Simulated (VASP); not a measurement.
H4IN: equation of state with PBE

The system is H4IN.

```
I N H
1.0
     6.14945    0.00000    0.00000
     0.00000    6.14945    0.00000
     0.00000    0.00000    4.41368
I N H
2 2 8
Direct
  0.50000 0.00000 0.54853
  0.00000 0.50000 0.45147
  0.00000 0.00000 0.00000
  0.50000 0.50000 0.00000
  0.00000 0.13756 0.13469
  0.00000 0.86244 0.13469
  0.50000 0.63756 0.86531
  0.50000 0.36244 0.86531
  0.13756 0.00000 0.86531
  0.86244 0.00000 0.86531
  0.63756 0.50000 0.13469
  0.36244 0.50000 0.13469
```

The cell comes from a database or a generator and needn't be the stable form of this composition.

- Program: VASP 6.6.1
- Task: equation of state
- Functional: PBE
- Potentials or basis: VASP PAW PBE potentials, release 64 (I, N, H)
- Cutoff: 520 eV
- k mesh: 5 × 5 × 6
- Occupations: fermi-dirac, width 0.05 eV
- Spin: no spin polarisation
- Further INCAR settings: ALGO = Normal; EDIFF = 1e-07; NBANDS = 28

```yaml
Equilibrium_volume: 14.29 Å³/atom
Bulk_modulus_at_fixed_shape_and_positions: 47 GPa
Pressure_derivative_of_the_bulk_modulus: 3.6
```

Energy against volume, from the lowest point:
| volume (Å³/atom) | energy (meV/atom) |
| --- | --- |
| 13.074 | 17.29 |
| 13.353 | 9.90 |
| 13.631 | 4.68 |
| 13.909 | 1.44 |
| 14.187 | 0.00 |
| 14.465 | 0.22 |
| 14.743 | 1.94 |

All runs of the series together: 13 min on 1 thread of Intel(R) Xeon(R) Platinum 8488C (Sapphire Rapids), with other jobs on the host.

Caveat: the cell was scaled at fixed shape and fractional positions, which overstates the stiffness of a crystal with free parameters, most of all of layers and chains. The run has no spin-orbit coupling, so splittings on I are missing.
